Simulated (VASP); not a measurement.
# HfTaN2 (R-3m) in VASP: notebook

HfTaN2 is run at these levels: PBEsol; tasks: single point.

Program: VASP 6.6.1. These are calculated values, not measurements. Logs are shortened: lines on timing, memory, paths and dates and some standing lists are left out, and cuts for length are marked.

### Step 1. The cell of the first run

Symmetry: R-3m, No. 166, trigonal system. The conventional cell has a = 3.173 Å, b = 3.173 Å, c = 15.403 Å, α = 90.00°, β = 90.00°, γ = 120.00°. Hf (site symmetry -3m) has 6 N at 2.23 Å within 3.0 Å. Within 3.0 Å of Ta (site symmetry -3m) lie 6 N at 2.24 Å. Within 3.0 Å of N (site symmetry 3m) lie 3 Hf at 2.23 Å and 3 Ta at 2.24 Å.

### Step 2. Single point, PBEsol

INCAR reads:

```
SYSTEM = HfTaN2
PREC = Accurate
ENCUT = 600
EDIFF = 1E-6
ISMEAR = 0
SIGMA = 0.1
LREAL = .FALSE.
LASPH = .TRUE.
NELM = 120
ALGO = Normal
ISIF = 2
LWAVE = .FALSE.
LCHARG = .FALSE.
GGA = PS
NBANDS = 24
GGA_COMPAT = .FALSE.
```

KPOINTS reads:

```
Automatic mesh
0
G
  6 6 6
  0 0 0
```

POSCAR reads:

```
HfTaN2
1.0
    1.5863159867      0.9158599620      5.1343890851
   -1.5863159867      0.9158599620      5.1343890851
    0.0000000000     -1.8317199239      5.1343890851
Hf Ta N
1 1 2
Direct
    0.0000000000      0.0000000000      0.0000000000
    0.5000000000      0.5000000000      0.5000000000
    0.2502980000      0.2502980000      0.2502980000
    0.7497020000      0.7497020000      0.7497020000
```

Potentials or basis: VASP PAW PBE potentials, release 64 (Hf_pv, Ta_pv, N).

On the command line:

```bash
$ cat potpaw_PBE.64/Hf_pv/POTCAR potpaw_PBE.64/Ta_pv/POTCAR potpaw_PBE.64/N/POTCAR > POTCAR
$ mpirun -np 1 vasp_std > vasp.out
```

OUTCAR:

```text
SYSTEM = HfTaN2
   PREC = Accurate
   ENCUT = 600
   EDIFF = 1E-6
   ISMEAR = 0
   LREAL = .FALSE.
   LASPH = .TRUE.
   NELM = 120
   ISIF = 2
   GGA = PS

 ion  position               nearest neighbor table
   1  0.000  0.000  0.000-   4 2.23   4 2.23   3 2.23   3 2.23   4 2.23   3 2.23   2 3.15   2 3.15
                             2 3.15   2 3.15   2 3.15   2 3.15
   2  0.500  0.500  0.500-   3 2.24   3 2.24   4 2.24   4 2.24   3 2.24   4 2.24   1 3.15   1 3.15
                             1 3.15   1 3.15   1 3.15   1 3.15
   3  0.250  0.250  0.250-   1 2.23   1 2.23   1 2.23   2 2.24   2 2.24   2 2.24
   4  0.750  0.750  0.750-   1 2.23   1 2.23   1 2.23   2 2.24   2 2.24   2 2.24

  LATTYP: Found a trigonal (rhomboedric) cell.
 ALAT       =     5.4513437937
 COS(alpha) =     0.8306433503

  Lattice vectors:

 A1 = (   1.5863159867,   0.9158599620,   5.1343890851)
 A2 = (  -1.5863159867,   0.9158599620,   5.1343890851)
 A3 = (   0.0000000000,  -1.8317199239,   5.1343890851)

Analysis of symmetry for initial positions (statically):
=====================================================================
 Subroutine PRICEL returns:
 Original cell was already a primitive cell.

 Routine SETGRP: Setting up the symmetry group for a
 trigonal (rhombohedral) supercell.

 Subroutine GETGRP returns: Found 12 space group operations
 (whereof 12 operations were pure point group operations)
 out of a pool of 12 trial point group operations.

The static configuration has the point symmetry D_3d.

Analysis of symmetry for dynamics (positions and initial velocities):
=====================================================================
 Subroutine PRICEL returns:
 Original cell was already a primitive cell.

 Routine SETGRP: Setting up the symmetry group for a
 trigonal (rhombohedral) supercell.

 Subroutine GETGRP returns: Found 12 space group operations
 (whereof 12 operations were pure point group operations)
 out of a pool of 12 trial point group operations.

The dynamic configuration has the point symmetry D_3d.

 Subroutine INISYM returns: Found 12 space group operations
 (whereof 12 operations are pure point group operations),
 and found     1 'primitive' translations

----------------------------------------------------------------------------------------

                                     Primitive cell

  volume of cell :      44.7568

  direct lattice vectors                    reciprocal lattice vectors
     1.586315987  0.915859962  5.134389085     0.315195714  0.181978330  0.064921713
    -1.586315987  0.915859962  5.134389085    -0.315195714  0.181978330  0.064921713
     0.000000000 -1.831719924  5.134389085     0.000000000 -0.363956661  0.064921713

  length of vectors
     5.451343794  5.451343794  5.451343794     0.369701609  0.369701609  0.369701609

  position of ions in fractional coordinates (direct lattice)
     0.000000000  0.000000000  0.000000000
     0.500000000  0.500000000  0.500000000
     0.250298000  0.250298000  0.250298000
     0.749702000  0.749702000  0.749702000

  ion indices of the primitive-cell ions
   primitive index   ion index
                 1           1
                 2           2
                 3           3
                 4           4

----------------------------------------------------------------------------------------

 KPOINTS: Automatic mesh

Automatic generation of k-mesh.
 Grid dimensions read from file:
 generate k-points for:    6    6    6

 Generating k-lattice:

  Cartesian coordinates                     Fractional coordinates (reciprocal lattice)
     0.052532619  0.030329722  0.010820285     0.166666667  0.000000000 -0.000000000
    -0.052532619  0.030329722  0.010820285     0.000000000  0.166666667 -0.000000000
     0.000000000 -0.060659443  0.010820285    -0.000000000 -0.000000000  0.166666667

  Length of vectors
     0.061616935  0.061616935  0.061616935

  Shift w.r.t. Gamma in fractional coordinates (k-lattice)
     0.000000000  0.000000000  0.000000000

 Subroutine IBZKPT returns following result:
 ===========================================

 Found     32 irreducible k-points:

 Following reciprocal coordinates:
            Coordinates               Weight
  0.000000  0.000000  0.000000      1.000000
  0.166667  0.000000 -0.000000      6.000000
  0.333333  0.000000 -0.000000      6.000000
  0.500000  0.000000  0.000000      3.000000
  0.166667  0.166667 -0.000000      6.000000
  0.333333  0.166667 -0.000000     12.000000
[... 16 lines left out ...]
  0.500000  0.500000  0.166667      6.000000
 -0.333333  0.500000  0.166667     12.000000
 [... further k-points ...]
   k-points           NKPTS =     32   k-points in BZ     NKDIM =     32   number of bands    NBANDS=     24
   number of dos      NEDOS =    301   number of ions     NIONS =      4
   total plane-waves  NPLWV = 110592
   dimension x,y,z NGX =    48 NGY =   48 NGZ =   48
   dimension x,y,z NGXF=    96 NGYF=   96 NGZF=   96
   ions per type =               1   1   2
   NGX,Y,Z   is equivalent  to a cutoff of  14.64, 14.64, 14.64 a.u.
   NGXF,Y,Z  is equivalent  to a cutoff of  29.28, 29.28, 29.28 a.u.
 SYSTEM =  HfTaN2
   PREC   = accura    normal or accurate (medium, high low for compatibility)
   ISTART =      0    job   : 0-new  1-cont  2-samecut
   ICHARG =      2    charge: 1-file 2-atom 10-const
   ISPIN  =      1    spin polarized calculation?
   LNONCOLLINEAR =      F non collinear calculations
   LSORBIT =      F    spin-orbit coupling
   LASPH  =      T    aspherical Exc in radial PAW
   ENCUT  =  600.0 eV  44.10 Ry    6.64 a.u.  10.89 10.89 10.89*2*pi/ulx,y,z
   NELM   =    120;   NELMIN=  2; NELMDL= -5     # of ELM steps
   EDIFF  = 0.1E-05   stopping-criterion for ELM
   LREAL  =      F    real-space projection
   EDIFFG = 0.1E-04   stopping-criterion for IOM
   NSW    =      0    number of steps for IOM
   IBRION =     -1    ionic relax: 0-MD 1-quasi-New 2-CG
   NFREE  =      0    steps in history (QN), initial steepest desc. (CG)
   ISIF   =      2    stress and relaxation
   ISYM   =      2    0-nonsym 1-usesym 2-fastsym
   POTIM  = 0.5000    time-step for ionic-motion
   TEBEG  =    0.0;   TEEND  =   0.0 temperature during run
   PSTRESS=    0.0 pullay stress
   NELECT =      31.0000    total number of electrons
   NUPDOWN=      -1.0000    fix difference up-down
   EMIN   =  10.00;   EMAX   =-10.00  energy-range for DOS
   EFERMI =   0.00;   METHOD = LEGACY
   ISMEAR =     0;   SIGMA  =   0.10  broadening in eV -4-tet -1-fermi 0-gaus
   EFERMI_NEDOS =   21; number of points for ismear=-14 and -15
   IALGO  =     38    algorithm
   IMIX   =      4    mixing-type and parameters
     AMIX     =   0.40;   BMIX     =  1.00
     AMIX_MAG =   1.60;   BMIX_MAG =  1.00
  volume/ion in A,a.u.               =      11.19        75.51
  Fermi-wavevector in a.u.,A,eV,Ry     =   1.448469  2.737209 28.545862  2.098062
  Thomas-Fermi vector in A             =   2.566306
   LORBIT       =      0    0 simple, 1 ext, 2 COOP (PROOUT), +10 PAW based schemes
   GGA     = PS    functional components
   LHFCALC =     F    Hartree Fock is set to
   AEXX    =    0.0000 exact exchange contribution
   IVDW    =     0    specifies the selected vdW correction
   LEPSILON=     F    determine dielectric tensor
   LRPA    =     F    only Hartree local field effects (RPA)
 non-spin polarized calculation
 Gauss-broadening in eV      SIGMA  =   0.10
  energy-cutoff  :      600.00
  volume of cell :       44.76
 maximum number of plane-waves:      1508
 NGX is ok and might be reduce to    48
   NGX = 21   NGY = 21   NGZ = 21

 number of electron      31.0000001 magnetization

 Free energy of the ion-electron system (eV)
  ---------------------------------------------------
  ext. energy  EPLUGINS =         0.00000000
  ---------------------------------------------------
  free energy    TOTEN  =       -46.23231089 eV

  energy without entropy =      -46.22013107  energy(sigma->0) =      -46.22622098

 E-fermi :   8.6620     XC(G=0): -13.1790

 val. band max:        8.6441420709   @ k =   0.5000   0.5000   0.3333
 cond. band min:       8.6725067889   @ k =  -0.1667   0.5000   0.1667
 fundamental gap:      0.0283647180
 Fermi energy:         8.6619555440

 k-point     1 :       0.0000    0.0000    0.0000
  band No.  band energies     occupation
      1     -27.2182      2.00000
      2     -26.8906      2.00000
      3     -26.8906      2.00000
      4     -23.1171      2.00000
      5     -22.6551      2.00000
      6     -22.6551      2.00000
[... 16 lines left out ...]
     23      11.6095      0.00000
     24      12.7059      0.00000

 k-point     2 :       0.1667    0.0000   -0.0000
  band No.  band energies     occupation
      1     -27.1830      2.00000
      2     -27.0251      2.00000
      3     -26.9202      2.00000
      4     -23.0901      2.00000
      5     -22.8629      2.00000
      6     -22.6983      2.00000
[... 16 lines left out ...]
     23      12.7625      0.00000
     24      14.3736      0.00000

 k-point     3 :       0.3333    0.0000   -0.0000
  band No.  band energies     occupation
      1     -27.2850      2.00000
      2     -27.1113      2.00000
      3     -26.9788      2.00000
      4     -23.2546      2.00000
      5     -23.0314      2.00000
      6     -22.7836      2.00000
[... 16 lines left out ...]
     23      13.4123      0.00000
     24      15.9048      0.00000

 k-point     4 :       0.5000    0.0000    0.0000
  band No.  band energies     occupation
      1     -27.4100      2.00000
      2     -27.0758      2.00000
      3     -27.0078      2.00000
      4     -23.4387      2.00000
      5     -23.0015      2.00000
      6     -22.8256      2.00000
[... 16 lines left out ...]
     23      14.8304      0.00000
     24      14.9172      0.00000

 k-point     5 :       0.1667    0.1667   -0.0000
  band No.  band energies     occupation
      1     -27.1815      2.00000
      2     -27.0257      2.00000
      3     -26.9206      2.00000
      4     -23.0939      2.00000
      5     -22.8609      2.00000
      6     -22.6976      2.00000
[... 16 lines left out ...]
     23      11.9983      0.00000
     24      14.2961      0.00000

 k-point     6 :       0.3333    0.1667   -0.0000
  band No.  band energies     occupation
      1     -27.1976      2.00000
      2     -27.1301      2.00000
      3     -26.9911      2.00000
      4     -23.1173      2.00000
      5     -23.0472      2.00000
      6     -22.8005      2.00000
[... 16 lines left out ...]
     23      13.2950      0.00000
     24      15.6001      0.00000
[... 379 lines left out ...]
 k-point    21 :      -0.3333    0.3333    0.1667
  band No.  band energies     occupation
      1     -27.3493      2.00000
      2     -27.0876      2.00000
      3     -27.0739      2.00000
      4     -23.3258      2.00000
      5     -22.9918      2.00000
      6     -22.9307      2.00000
[... 16 lines left out ...]
     23      14.6714      0.00000
     24      15.5201      0.00000

 k-point    22 :      -0.1667    0.3333    0.1667
  band No.  band energies     occupation
      1     -27.3473      2.00000
      2     -27.0844      2.00000
      3     -27.0792      2.00000
      4     -23.3309      2.00000
      5     -22.9905      2.00000
      6     -22.9270      2.00000
[... 16 lines left out ...]
     23      14.2055      0.00000
     24      15.9307      0.00000

 k-point    23 :       0.5000    0.5000    0.1667
  band No.  band energies     occupation
      1     -27.2932      2.00000
      2     -27.1138      2.00000
      3     -26.9801      2.00000
      4     -23.2353      2.00000
      5     -23.0273      2.00000
      6     -22.7806      2.00000
[... 16 lines left out ...]
     23      13.5084      0.00000
     24      14.9405      0.00000

 k-point    24 :      -0.3333    0.5000    0.1667
  band No.  band energies     occupation
      1     -27.3524      2.00000
      2     -27.0899      2.00000
      3     -27.0751      2.00000
      4     -23.3183      2.00000
      5     -22.9852      2.00000
      6     -22.9307      2.00000
[... 16 lines left out ...]
     23      14.3135      0.00000
     24      15.5057      0.00000

 [... further k-points ...]

------------------------ aborting loop because EDIFF is reached ----------------------------------------

  FORCE on cell =-STRESS in cart. coord.  units (eV):
  Direction    XX          YY          ZZ          XY          YZ          ZX
  --------------------------------------------------------------------------------------
  -------------------------------------------------------------------------------------
  Total       -2.5997016     -2.5997016     -2.0037540      0.0000000     -0.0000000      0.0000000
  in kB      -93.0626219    -93.0626219    -71.7292341      0.0000000     -0.0000000      0.0000000
  external PRESSURE =     -85.9514926 kB  Pullay stress =       0.0000000 kB

 VOLUME and BASIS-vectors are now :
 -----------------------------------------------------------------------------
  energy-cutoff  :      600.00
  volume of cell :       44.76
      direct lattice vectors                 reciprocal lattice vectors
     1.586315987  0.915859962  5.134389085     0.315195714  0.181978330  0.064921713
    -1.586315987  0.915859962  5.134389085    -0.315195714  0.181978330  0.064921713
     0.000000000 -1.831719924  5.134389085     0.000000000 -0.363956661  0.064921713

 POSITION                                       TOTAL-FORCE (eV/Angst)
 -----------------------------------------------------------------------------------
      0.00000      0.00000      0.00000         0.000000      0.000000     -0.000000
      0.00000      0.00000      7.70158        -0.000000      0.000000      0.000000
      0.00000      0.00000      3.85538         0.000000     -0.000000     -0.064768
      0.00000      0.00000     11.54779         0.000000      0.000000      0.064768
 -----------------------------------------------------------------------------------
    total drift:                                0.000000      0.000000     -0.000000

  FREE ENERGIE OF THE ION-ELECTRON SYSTEM (eV)
  ---------------------------------------------------
  free  energy   TOTEN  =       -46.2323108926 eV

  energy  without entropy=      -46.2201310730  energy(sigma->0) =      -46.22622098
```

It took 3.6 min on 1 thread of Intel Xeon 8259CL, shared host; peak memory 0.35 GiB.

What came out:

- Free energy: -46.2323 eV
- Pressure: -8.6 GPa
- Largest force: 0.065 eV/Å
- Band gap on the k mesh: zero (an odd number of electrons rules out a gap without spin polarisation)

Forces in eV/Å, atoms in the order of the input:
```
Hf   0.000  0.000  0.000
Ta   0.000  0.000  0.000
N    0.000  0.000 -0.065
N    0.000  0.000  0.065
```

Levels at points of the mesh, in eV from the Fermi level:
| k point | band 13 | band 14 | band 15 | band 16 | band 17 | band 18 |
| --- | --- | --- | --- | --- | --- | --- |
| (0.00, 0.00, 0.00) | -3.38 | -3.34 | -1.35 | -1.35 | -1.20 | 0.93 |
| (0.50, 0.00, 0.00) | -5.75 | -5.61 | -1.69 | -0.87 | 2.54 | 2.59 |
| (0.50, 0.50, 0.00) | -4.61 | -4.14 | -4.09 | 2.33 | 2.33 | 2.89 |
| (0.50, 0.50, 0.50) | -5.49 | -5.49 | -0.55 | -0.17 | -0.17 | 0.31 |

Caveat: the k points lie up to 0.39 Å⁻¹ apart, too coarse for converged energies and pressures of a metal; the PAW data sets were made with another functional, which shifts forces and pressure a little; spin-orbit coupling is left out, which moves the levels of the heavy elements; an odd number of electrons without spin polarisation forces a metal; a magnetic or distorted state may lie lower.

### Step 3. Single point, PBEsol

INCAR reads:

```
SYSTEM = HfTaN2
  PREC = Accurate
  ENCUT = 600
  EDIFF = 1E-6
  ISMEAR = 0
  SIGMA = 0.1
  LREAL = .FALSE.
  LASPH = .TRUE.
  NELM = 120
  ALGO = Normal
  ISIF = 2
  LWAVE = .FALSE.
  LCHARG = .FALSE.
  GGA = PS
  NBANDS = 24
  GGA_COMPAT = .FALSE.
```

KPOINTS reads:

```
regular mesh
0
G
  15 15 15
  0 0 0
```

POSCAR is that of step 2.

Potentials or basis: VASP PAW PBE potentials, release 64 (Hf_pv, Ta_pv, N).

On the command line:

```bash
$ cat potpaw_PBE.64/Hf_pv/POTCAR potpaw_PBE.64/Ta_pv/POTCAR potpaw_PBE.64/N/POTCAR > POTCAR
$ mpirun -np 1 vasp_std > vasp.out
```

Run time: 30 min. Hardware: 1 thread of Intel Xeon 8259CL, shared host; peak memory 0.69 GiB.

The run converged. Its results:

| Item | Value |
| --- | --- |
| Free energy | -46.2826 eV |
| Pressure | -8.9 GPa |
| Largest force | 0.114 eV/Å |
| Band gap on the k mesh | zero (an odd number of electrons rules out a gap without spin polarisation) |

Forces in eV/Å, atoms in the order of the input:
```
Hf   0.000  0.000  0.000
Ta   0.000  0.000  0.000
N    0.000  0.000 -0.114
N    0.000  0.000  0.114
```

Stress tensor (GPa, compression positive):
```
-9.24  0.00  0.00
 0.00 -9.24  0.00
 0.00  0.00 -8.15
```

Levels at points of the mesh, in eV from the Fermi level:
```csv
k point,band 11,band 12,band 13,band 14,band 15,band 16,band 17,band 18,band 19,band 20
"(0.00, 0.00, 0.00)",-6.83,-3.35,-3.35,-3.30,-1.34,-1.34,-1.18,0.95,0.95,1.60
```

Caveat: the cell stands under tension; the PAW data sets were made with another functional, which shifts forces and pressure a little; spin-orbit coupling is left out, which moves the levels of the heavy elements; an odd number of electrons without spin polarisation forces a metal; a magnetic or distorted state may lie lower.

The gap in the log of VASP goes by the Fermi energy; the results here count the filled bands.